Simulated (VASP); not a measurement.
A run of VASP 6.6.1:

The input INCAR:

```
SYSTEM = Rb3Sc4S8
PREC     = Accurate       ! precision mode
ENCUT    = 520            ! plane-wave cutoff, eV
EDIFF    = 1E-6           ! SCF threshold, eV
ISMEAR   = -1             ! smearing method
SIGMA    = 0.1            ! smearing width, eV
LREAL    = Auto         
LASPH    = .True.         ! aspherical terms in the spheres
NELM     = 100            ! most SCF steps
ALGO     = Fast           ! electronic algorithm
ISIF     = 2              ! what is computed and relaxed
LWAVE    = .False.        ! write WAVECAR
LCHARG   = .False.        ! write CHGCAR
GGA      = PE             ! functional
NBANDS   = 72             ! bands
```

File KPOINTS:

```
Automatic mesh
0
Gamma
  2 2 2
  0 0 0
```

POSCAR

```
Rb3Sc4S8
1.0
    3.8202180900      6.6168118400     -0.0000017600
   -3.8202180900      6.6168118400     -0.0000017600
    0.0000000000     -2.2056019500      7.5329095900
Rb Sc S
3 4 8
Direct
   -0.0006947697      0.3805159271     -0.0020900731
    0.5404649394     -0.0189952667     -0.0033688287
    0.4590408405      0.5287515203      0.0013199068
    0.2502193464      0.2527254861      0.5011844149
    0.2523938153      0.7424388745      0.4923520861
    0.7517458650      0.2413401882      0.4968455685
    0.7487806392      0.7565982557      0.5053073589
    0.1251790975      0.0959394056      0.6679448796
    0.3853406446      0.3786766272      0.3091797820
    0.1097732949      0.6156616904      0.6822250042
    0.3874876691      0.8927855224      0.3154979128
    0.6152264106      0.1222076992      0.6883140221
    0.8757356246      0.3931121313      0.3314042474
    0.6145016951      0.6076382126      0.6834899702
    0.8917759391      0.8768953750      0.3147899340
```

Potentials or basis: VASP PAW PBE potentials, release 64 (Rb_sv, Sc_sv, S).

Run with:

```sh
$ cat potpaw_PBE.64/Rb_sv/POTCAR potpaw_PBE.64/Sc_sv/POTCAR potpaw_PBE.64/S/POTCAR > POTCAR
$ mpirun -np 1 vasp_std > vasp.out
```

Hardware: 1 thread of Intel(R) Xeon(R) 6975P-C (Granite Rapids) (shared host).

Question: Estimate the wall time of this run.

Answer: Run time: 19 min on 1 thread of Intel(R) Xeon(R) 6975P-C (Granite Rapids), on a shared host, peak memory 0.57 GiB. Counts: scf iterations 73, k points 8.
